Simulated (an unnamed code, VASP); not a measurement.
**AlP in two plane-wave programs**

One calculation is typed for both programs; each brings its own data sets. How far apart do they land? The cell is taken from a series of runs on this material, whose earlier steps may have relaxed, scaled, displaced or heated it; both programs get it as it stands.

Main program and level: unnamed code; plane waves, with VASP 6.6.1 beside it; LDA.

**1. The structure**

Symmetry: F-43m, No. 216, cubic system. The conventional cell has a = 5.451 Å, b = 5.451 Å, c = 5.451 Å, α = 90.00°, β = 90.00°, γ = 90.00°. Nearest to Al lie 4 P at 2.36 Å. P has 4 Al at 2.36 Å nearest. Farther neighbours are not listed.

As a file:

```cif
data_structure
_symmetry_space_group_name_H-M 'F-43m'
_symmetry_Int_Tables_number 216
_cell_length_a 5.4510
_cell_length_b 5.4510
_cell_length_c 5.4510
_cell_angle_alpha 90.000
_cell_angle_beta 90.000
_cell_angle_gamma 90.000
_cell_volume 161.97
loop_
_atom_site_label
_atom_site_type_symbol
_atom_site_symmetry_multiplicity
_atom_site_Wyckoff_symbol
_atom_site_fract_x
_atom_site_fract_y
_atom_site_fract_z
_atom_site_occupancy
Al1 Al 4 a 0.00000 0.00000 0.00000 1
P1 P 4 d 0.25000 0.25000 0.75000 1
```

**2. VASP: relaxation of cell and atoms, LDA**

The relaxed volume is the usual yardstick between codes: in a stiff, nearly cubic crystal its relative difference is about their pressure difference at one cell divided by the bulk modulus.

Lines of VASP's logs that name or quote its potential files are left out.

Input file INCAR:

```
SYSTEM = AlP
PREC = Accurate
ENCUT = 500
EDIFF = 1E-07
NELM = 120
ISMEAR = 0
SIGMA = 0.02
LREAL = .FALSE.
ALGO = Normal
GGA = CA
NBANDS = 10
LORBIT = 11
LWAVE = .FALSE.
LCHARG = .FALSE.
ISIF = 3
IBRION = 2
NSW = 80
EDIFFG = -0.005
LASPH = .TRUE.
GGA_COMPAT = .FALSE.
NELMIN = 4
EFERMI = MIDGAP
```

Input file POSCAR:

```
AlP
1.0
    0.0000000000      2.7255000000      2.7255000000
    2.7255000000      0.0000000000      2.7255000000
    2.7255000000      2.7255000000      0.0000000000
Al P
1 1
Direct
    0.0000000000      0.0000000000      0.0000000000
    0.2500000000      0.2500000000      0.2500000000
```

Input file KPOINTS:

```
Automatic mesh
0
Gamma
8 8 8
0 0 0
```

PAW data sets: Al and P (LDA family, release 64).

Command:

```sh
mpirun -np 1 vasp_std
```

Numbers of over 12 decimals in the logs are rounded to 6 here.

What it wrote:

```text
[banner, memory and clock lines left out]
running    1 mpi-ranks, on    1 nodes
 distrk:  each k-point on    1 cores,    1 groups
 distr:  one band on    1 cores,    1 groups

 POSCAR found type information on POSCAR AlP
 POSCAR found :  2 types and       2 ions
 LDA part: xc-table for (Slater(with rela. corr.)+CA(PZ))
 , standard interpolation
 POSCAR, INCAR and KPOINTS ok, starting setup
 FFT: planning ... GRIDC
 FFT: planning ... GRID_SOFT
 FFT: planning ... GRID
 WAVECAR not read
 entering main loop
       N       E                     dE             d eps       ncg     rms          rms(c)
DAV:   1     0.972921153060E+01    0.97292E+01   -0.30906E+03   588   0.591E+02
DAV:   2    -0.109351750569E+02   -0.20664E+02   -0.19189E+02   792   0.871E+01
DAV:   3    -0.118381250281E+02   -0.90295E+00   -0.90202E+00   750   0.184E+01
DAV:   4    -0.118445910252E+02   -0.64660E-02   -0.64654E-02   732   0.186E+00
DAV:   5    -0.118446536905E+02   -0.62665E-04   -0.62665E-04   702   0.164E-01    0.465E+00
DAV:   6    -0.114812318428E+02    0.36342E+00   -0.73258E-01   638   0.336E+00    0.290E+00
DAV:   7    -0.114166941668E+02    0.64538E-01   -0.22853E-01   734   0.202E+00    0.144E+00
DAV:   8    -0.114115744291E+02    0.51197E-02   -0.17599E-02   616   0.654E-01    0.189E-01
DAV:   9    -0.114114150691E+02    0.15936E-03   -0.11775E-03   630   0.185E-01    0.593E-02
DAV:  10    -0.114114295239E+02   -0.14455E-04   -0.42001E-05   686   0.366E-02    0.169E-02
DAV:  11    -0.114114315137E+02   -0.19898E-05   -0.42537E-06   706   0.119E-02    0.122E-02
DAV:  12    -0.114114313120E+02    0.20169E-06   -0.13962E-06   642   0.510E-03    0.238E-03
DAV:  13    -0.114114313023E+02    0.96919E-08   -0.53497E-08   344   0.134E-03
   1 F= -.11411431E+02 E0= -.11411431E+02  d E =-.114114E+02
 curvature:   0.00 expect dE= 0.000E+00 dE for cont linesearch  0.000E+00
 trial: gam= 0.00000 g(F)=  0.272E-50 g(S)=  0.285E-02 ort = 0.000E+00 (trialstep = 0.100E+01)
 search vector abs. value=  0.285E-02
 bond charge predicted
       N       E                     dE             d eps       ncg     rms          rms(c)
DAV:   1    -0.114145992274E+02   -0.31679E-02   -0.62268E-02   624   0.124E+00    0.279E-01
DAV:   2    -0.114124255679E+02    0.21737E-02   -0.51535E-03   624   0.337E-01    0.159E-01
DAV:   3    -0.114120029168E+02    0.42265E-03   -0.15296E-03   682   0.175E-01    0.427E-02
DAV:   4    -0.114119731862E+02    0.29731E-04   -0.44159E-05   624   0.392E-02    0.365E-02
DAV:   5    -0.114119595350E+02    0.13651E-04   -0.14242E-05   646   0.176E-02    0.141E-02
DAV:   6    -0.114119593929E+02    0.14210E-06   -0.56761E-07   650   0.489E-03    0.540E-03
DAV:   7    -0.114119593787E+02    0.14141E-07   -0.62788E-08   314   0.127E-03
   2 F= -.11411959E+02 E0= -.11411959E+02  d E =-.528076E-03
 trial-energy change:   -0.000528  1 .order   -0.000520   -0.002848    0.001809
 step:   0.6142(harm=  0.6116)  dis= 0.00000  next Energy=   -11.412308 (dE=-0.877E-03)
 bond charge predicted
       N       E                     dE             d eps       ncg     rms          rms(c)
DAV:   1    -0.114127018506E+02   -0.74246E-03   -0.92434E-03   624   0.475E-01    0.107E-01
DAV:   2    -0.114123780228E+02    0.32383E-03   -0.77697E-04   622   0.131E-01    0.610E-02
DAV:   3    -0.114123154739E+02    0.62549E-04   -0.22576E-04   682   0.671E-02    0.158E-02
DAV:   4    -0.114123109276E+02    0.45463E-05   -0.66195E-06   624   0.151E-02    0.135E-02
DAV:   5    -0.114123089271E+02    0.20005E-05   -0.21184E-06   644   0.680E-03    0.538E-03
DAV:   6    -0.114123089074E+02    0.19655E-07   -0.75056E-08   342   0.188E-03
   3 F= -.11412309E+02 E0= -.11412309E+02  d E =-.877605E-03
 curvature:  -0.31 expect dE=-0.691E-08 dE for cont linesearch -0.691E-08
 trial: gam=-0.00281 g(F)=  0.940E-51 g(S)=  0.226E-07 ort = 0.802E-05 (trialstep = 0.923E+00)
 search vector abs. value=  0.100E-09
 reached required accuracy - stopping structural energy minimisation
```

OUTCAR, selected parts (step 2):

```text
ion  position               nearest neighbor table
   1  0.000  0.000  0.000-   2 2.36   2 2.36   2 2.36   2 2.36
   2  0.250  0.250  0.250-   1 2.36   1 2.36   1 2.36   1 2.36

  LATTYP: Found a face centered cubic cell.
 ALAT       =     5.4510000000

 Subroutine GETGRP returns: Found 24 space group operations
 (whereof 24 operations were pure point group operations)

The static configuration has the point symmetry T_d .

 Found     29 irreducible k-points:

   k-points           NKPTS =     29   k-points in BZ     NKDIM =     29   number of bands    NBANDS=     10

   dimension x,y,z NGX =    28 NGY =   28 NGZ =   28
   dimension x,y,z NGXF=    56 NGYF=   56 NGZF=   56

   ENCUT  =  500.0 eV  36.75 Ry    6.06 a.u.   7.03  7.03  7.03*2*pi/ulx,y,z

   NELECT =       8.0000    total number of electrons

 k-points in reciprocal lattice and weights: Automatic mesh
   0.00000000  0.00000000  0.00000000       0.002
   0.12500000  0.00000000  0.00000000       0.016
   0.25000000  0.00000000  0.00000000       0.016
   0.37500000  0.00000000  0.00000000       0.016
   0.50000000  0.00000000  0.00000000       0.008
   0.12500000  0.12500000  0.00000000       0.012
   0.25000000  0.12500000  0.00000000       0.047
   0.37500000  0.12500000  0.00000000       0.047
   0.50000000  0.12500000  0.00000000       0.047
[...]
-0.37500000  0.50000000  0.12500000       0.023
  -0.25000000  0.50000000  0.25000000       0.012

 average (electrostatic) potential at core
       1 -73.1277       2 -83.6263

 E-fermi :   5.2855

 k-point     1 :       0.0000    0.0000    0.0000
  band No.  band energies     occupation
      1      -7.0069      2.00000
      2       4.5780      2.00000
      3       4.5780      2.00000
      4       4.5780      2.00000
      5       7.8143      0.00000
      6       9.0694      0.00000
      7       9.0694      0.00000
      8       9.0694      0.00000
      9      13.4063      0.00000
    ...

 k-point     2 :       0.1250    0.0000    0.0000
  band No.  band energies     occupation
      1      -6.8308      2.00000
      2       3.3266      2.00000
      3       4.4260      2.00000
      4       4.4260      2.00000
      5       8.2199      0.00000
      6       9.3573      0.00000
      7       9.3573      0.00000
      8       9.6080      0.00000
      9      12.8893      0.00000
    ...

 k-point     3 :       0.2500    0.0000    0.0000
  band No.  band energies     occupation
      1      -6.3339      2.00000
      2       1.3430      2.00000
      3       4.1261      2.00000
      4       4.1261      2.00000
      5       7.8172      0.00000
      6       9.6612      0.00000
      7       9.6612      0.00000
      8      11.4478      0.00000
      9      12.8573      0.00000
    ...

  Total       -0.0005588     -0.0005588     -0.0005588     -0.0000000      0.0000000      0.0000000
  in kB       -0.0223052     -0.0223052     -0.0223052     -0.0000000      0.0000000      0.0000000
  external PRESSURE =      -0.0223052 kB  Pullay stress =       0.0000000 kB

  energy-cutoff  :      500.00
  volume of cell :       40.14
      direct lattice vectors                 reciprocal lattice vectors
    -0.000000000  2.717489554  2.717489554    -0.183993348  0.183993348  0.183993348
     2.717489554  0.000000000  2.717489554     0.183993348 -0.183993348  0.183993348
     2.717489554  2.717489554  0.000000000     0.183993348  0.183993348 -0.183993348

 POSITION                                       TOTAL-FORCE (eV/Angst)
 -----------------------------------------------------------------------------------
      0.00000      0.00000      0.00000         0.000000     -0.000000     -0.000000
      1.35874      1.35874      1.35874        -0.000000      0.000000      0.000000
 -----------------------------------------------------------------------------------
    total drift:                               -0.000000     -0.000000      0.000000

  FREE ENERGIE OF THE ION-ELECTRON SYSTEM (eV)
  ---------------------------------------------------
  free  energy   TOTEN  =       -11.4123089074 eV

  energy  without entropy=      -11.4123089074  energy(sigma->0) =      -11.41230891

 reached required accuracy - stopping structural energy minimisation

 total charge
# of ion       s       p       d       tot
------------------------------------------
    1        0.404   0.399   0.000   0.803
    2        1.014   1.603   0.000   2.617
--------------------------------------------------
tot          1.419   2.002   0.000   3.420

[... 3 further parts left out ...]
```

The run keeps the 24 symmetry operations of its start, so it cannot find a distortion of lower symmetry.

**3. The unnamed code: relaxation of cell and atoms, LDA**

The unnamed code runs on its default PAW (the set named soft_2) files.

The same cell, functional (in two slightly different forms), mesh and smearing now go to the unnamed code, which takes its cutoff from its data sets.

Input file input.yaml:

```yaml
crystal:
  lattice:
    - [0.0, 2.7255, 2.7255]
    - [2.7255, 0.0, 2.7255]
    - [2.7255, 2.7255, 0.0]
  atoms:
    - { symbol: Al, position: [0.0, 0.0, 0.0] }
    - { symbol: P, position: [0.25, 0.25, 0.25] }
kpoints:
  mp_grid: { grid: [8, 8, 8] }
hamiltonian:
  xc: lda
scf:
  occupations: { method: gaussian, width: 0.02 }
output:
  forces: true
  stress: true
  eigenvalues: true
  write_density: true
  write_potential: true
  elf: true
  volumetric_format: npy
relax:
  adjacent_minimum: "off"
  f_tol: 0.005
  max_steps: 80
  cell: { stress_tol: 0.05 }
```

Command:

```sh
dft run input.yaml --threads 4 --pin off --max-ram 16384MiB --backend cpu --events-out ev --progress --plain --runs-dir out
```

What it wrote:

```text
Engine: dft, aarch64-unknown-linux-gnu
Pseudopotentials: kind: paw
Pseudopotential: Al, paw, valence charge 3, recommended cutoff 420 eV (normal), Al.paw
Pseudopotential: P, paw, valence charge 5, recommended cutoff 420 eV (normal), P.paw
Functional definition: SPW92
  exchange = slater_x
  correlation = pw_c
Crystal: 2 atoms, lattice volume = 40.492 Å³
Basis set: ecut = 420 eV, 749 PW (Γ)
Bands: 8, of which v1, the nominal top of the filled ones, is band 4 counted from 1 (3 counted from 0)
Symmetry: 24 space group operations
Space group: F-43m (ITA 216), of the structure as read, at distance tolerance 3.4e-5 Å
k-points: 29 of 512 (time reversal used)
Non-local potential: Al, projectors of the file, l = 0: 2, l = 1: 2, l = 2: 1
Non-local potential: P, projectors of the file, l = 0: 2, l = 1: 2, l = 2: 2
PAW form: soft (Blöchl's): semilocal exchange-correlation on the pseudo side does not see the compensation charge
PAW frozen core: Al, regenerated for the run's functional, and the local potential with it (the file was generated under x = pbe(κ = 0.804, μ = 0.219515), c = pbe(β = 0.066725))
PAW frozen core: P, regenerated for the run's functional, and the local potential with it (the file was generated under x = pbe(κ = 0.804, μ = 0.219515), c = pbe(β = 0.066725))
PAW one-centre angular grid: Al, 110 points (default); XC on 64 Gauss nodes
PAW one-centre angular grid: P, 110 points (default); XC on 64 Gauss nodes
Initial density: superposition of atomic densities (neutral atoms: chi_scale 0, normalization atom), corrected by the library's trained network
Initial wavefunctions: pseudopotential atomic-orbital guess
Functional: x = slater, c = lda
SCF iter   1: F=—  HF=-1240.042711 eV  |F-HF|=—  |Δ(HF+E_count)|=         —  Δρ=4.31e-3  dr2=7.57e-3  ethr=1.77e-3  ⟨swp⟩=6.5  Hψ=2264  notcnv=0
preconditioner: auto → none  [insulator: Δε(μ)=1.400 eV  Ē_g=9.889 eV  σ=0.020 eV  W_gap=1.00  n_scr=8 (ndim 8)  ℏωp=16.5 eV  f_vac=0.000  D(μ)=0.00/eV (n_scr^D=0)  ε∞_Penn≈3.8]
SCF iter   2: F=—  HF=-1240.040561 eV  |F-HF|=—  |Δ(HF+E_count)|=   2.15e-3  Δρ=1.93e-3  dr2=9.15e-4  ethr=9.47e-5  ⟨swp⟩=2.5  Hψ=637  notcnv=0
SCF iter   3: F=—  HF=-1240.040377 eV  |F-HF|=—  |Δ(HF+E_count)|=   1.84e-4  Δρ=4.90e-4  dr2=8.33e-5  ethr=1.14e-5  ⟨swp⟩=1.9  Hψ=294  notcnv=0
SCF iter   4: F=—  HF=-1240.040365 eV  |F-HF|=—  |Δ(HF+E_count)|=   1.21e-5  Δρ=3.25e-5  dr2=3.53e-7  ethr=1.04e-6  ⟨swp⟩=2.1  Hψ=321  notcnv=0
iter 5 did not close the SCF: its close was put off for the readings that it lacked (scf_convergence_deferred on its scf_iter line)
SCF iter   5: F=-1240.040365 eV  HF=-1240.040365 eV  |F-HF|=7.53e-9  |Δ(HF+E_count)|=   5.96e-8  Δρ=6.42e-6  dr2=1.51e-8  ethr=4.42e-9  ⟨swp⟩=2.2  Hψ=361  notcnv=0
SCF iter   6: F=-1240.040365 eV  HF=-1240.040365 eV  |F-HF|=8.23e-11  |Δ(HF+E_count)|=   3.82e-9  Δρ=5.37e-7  dr2=1.93e-10  ethr=1.89e-10  ⟨swp⟩=6.9  Hψ=1684  notcnv=0
SCF 1 converged in 6 iterations: F = -1240.040365 eV  dr2 = 1.93e-10
  greatest PAW one-centre occupation: 0.777 electrons in one spin orbital (limit 2), on the P atom at site 1 (counted from 0), in its partial waves of l = 0
relax step   1: F+E_penalty+E_count = -1240.04036493 eV  Δ(F+E_penalty+E_count) = +0.000e0 eV  max|allowed force component| = 2.035e-16 eV/Å  Δτ_max = 0.0000 Å  P = -0.831 GPa  Ω = 40.492 Å³  (6 SCF iters, dr2 threshold 1.00e-7 eV, accepted)
[...]
relax step   2: F+E_penalty+E_count = -1240.04136473 eV  Δ(F+E_penalty+E_count) = -9.998e-4 eV  max|allowed force component| = 3.238e-17 eV/Å  Δτ_max = 0.0000 Å  P = -0.218 GPa  Ω = 40.212 Å³  energy of the carried Pulay correction = +8.016e-5 eV  (4 SCF iters, dr2 threshold 2.00e-7 eV, accepted)
[...]
relax step   3: F+E_penalty+E_count = -1240.04145917 eV  Δ(F+E_penalty+E_count) = -9.443e-5 eV  max|allowed force component| = 6.245e-17 eV/Å  Δτ_max = 0.0000 Å  P = +0.002 GPa  Ω = 40.113 Å³  energy of the carried Pulay correction = +1.085e-4 eV  (3 SCF iters, dr2 threshold 1.19e-7 eV, accepted)
[...]
relax step   4: F+E_penalty+E_count = -1240.04134191 eV  Δ(F+E_penalty+E_count) = +1.173e-4 eV  max|allowed force component| = 5.782e-17 eV/Å  Δτ_max = 0.0000 Å  P = -0.001 GPa  Ω = 40.113 Å³  stress off target by 1.03e-3 GPa  SCF on the basis re-selected at this cell (its energy is not comparable with the rows above)  (4 SCF iters)
basis re-selected at this cell: Δ(F+E_penalty+E_count) = +1.173e-4 eV, ΔP = -0.003 GPa vs the last step (what re-selecting the basis moved, of the pressure what is left beyond the Pulay correction that the steps carried, after the strain that the cell walked since its last selection, with what the two solves' SCF thresholds leave and, on support functions, any second-order correction that the steps lacked; it is no m [...]
SCF converged after 4 iterations
Free energy (F): -1240.041342 eV
Harris-Foulkes:  -1240.041342 eV  (|F-HF|=1.14e-12)
Internal energy: -1240.041342 eV  (E = F + TS)
E sigma→0 (E₀):  -1240.041342 eV
Fermi energy:    5.714211 eV
--- Per-component energies (eV) ---
  E_band       = 4.077989
  E_kinetic    = 94.523330
  E_local      = -83.065686  (includes V_loc(G=0)·N_el)
  E_nonlocal   = 46.743974
  E_hartree    = 24.523948
  E_xc         = -100.919429
  E_vxc        = -90.672454  (∫ρ·V_xc dr)
  E_paw        = -983.601156  (= ΣΔE_a)
  E_vpaw       = -12.499076  (= ΣTr[D̂ρ^β])
  E_aug_tail   = -0.000001  (compensation charges beyond the density's cutoff)
  E_ewald      = -238.419390
  E_core_change = 0.173068  (= ΣΔE_core)
  E_smearing   = -0.000000  (= −TS)
  E_closure    = 0.000000  (closes the sum)
  Σ components = -1240.041342   (vs F -1240.041342, Δ=0.00e0)
--- Forces (eV/Å), atoms counted from 1 ---
  atom   1  Al     0.00000000     0.00000000    -0.00000000
  atom   2  P     -0.00000000    -0.00000000     0.00000000
  max |Σ_I F_I| component: 6.48e-17 eV/Å
--- Stress (GPa, compression-positive) ---
       -0.001025      -0.000000       0.000000
       -0.000000      -0.001025       0.000000
        0.000000       0.000000      -0.001025
  P = ⅓ Tr σ = -0.0010 GPa (-0.010 kbar)
--- Band table (eV; the first three rows and the last of 29) ---
  k-point 0: bands = ["-6.5864", "5.0045", "5.0045", "5.0045", "8.2329", "9.4995", "9.4995", "9.4995"]
  k-point 1: bands = ["-6.4105", "3.7528", "4.8530", "4.8530", "8.6438", "9.7861", "9.7861", "10.0329"]
  k-point 2: bands = ["-5.9141", "1.7698", "4.5541", "4.5541", "8.2425", "10.0873", "10.0873", "11.8726"]
  k-point 28: bands = ["-4.1208", "0.0109", "1.7420", "2.1092", "9.2241", "10.9136", "11.0211", "11.3058"]
--- Relaxed structure (3 steps of the walk, 3 accepted, 1 SCFs on fresh bases) ---
  F+E_penalty+E_count = -1240.04134191 eV   max|allowed force component| = 5.782e-17 eV/Å   (the final SCF, on the basis selected at the relaxed cell)
  cell:  # Å, volume = 40.1133 Å³
    - [0, 2.716978, 2.716978]
    - [2.716978, 0, 2.716978]
    - [2.716978, 2.716978, 0]
  atoms:
    - { symbol: Al, position: [0, 0, 0] }
    - { symbol: P, position: [0.25, 0.25, 0.25] }
```

Wall time 1.4 s (4 threads of Arm Neoverse V2, shared host); peak memory 0.31 GiB.

**4. Comparison**

Known differences besides the potentials themselves: the two LDA forms differ slightly; the cutoff is 420 eV in the unnamed code and 500 eV in VASP; VASP's log shows a relativistic correction to its local exchange, the unnamed code's none; the unnamed code adds a Pulay correction to the stress that steers its cell, VASP none. Total energies have different zeros and are not compared.

Both answers:

| quantity | unnamed code | VASP | difference |
| --- | --- | --- | --- |
| volume (Å³) | 40.11 | 40.14 | -0.06 % |
| edge a after relaxation, in the typed setting (Å) | 3.842 | 3.843 | -0.02 % |

**5. Summary of results**

| Item | Value |
| --- | --- |
| difference in volume (relaxation of cell and atoms, LDA) | -0.056 % |

What this shows: The difference in volume is -0.056 % (relaxation of cell and atoms, LDA), within the 1.2 % picked in this series as the mark of a large difference, as far as the stopping tolerances let one tell. 1 further pair of this series is not shown here. Such differences can come from data sets, numerical settings and the points named under the comparisons, not from the functional's error against experiment.

[Lines on the potential files, build, host, timing and source positions are cut from VASP's logs without a mark.]

[Logs are printed without paths, hosts, clocks, repeated set-up lines and the standing remarks that a program may print on its own settings, such as how far it seeks lower states.]

[Hosts, paths, dates, database ids (printed as entryN), source tags and the programs' standing remarks are cut or masked in the printed files.]

[VASP runs that did not converge can be left out without a line of their own.]
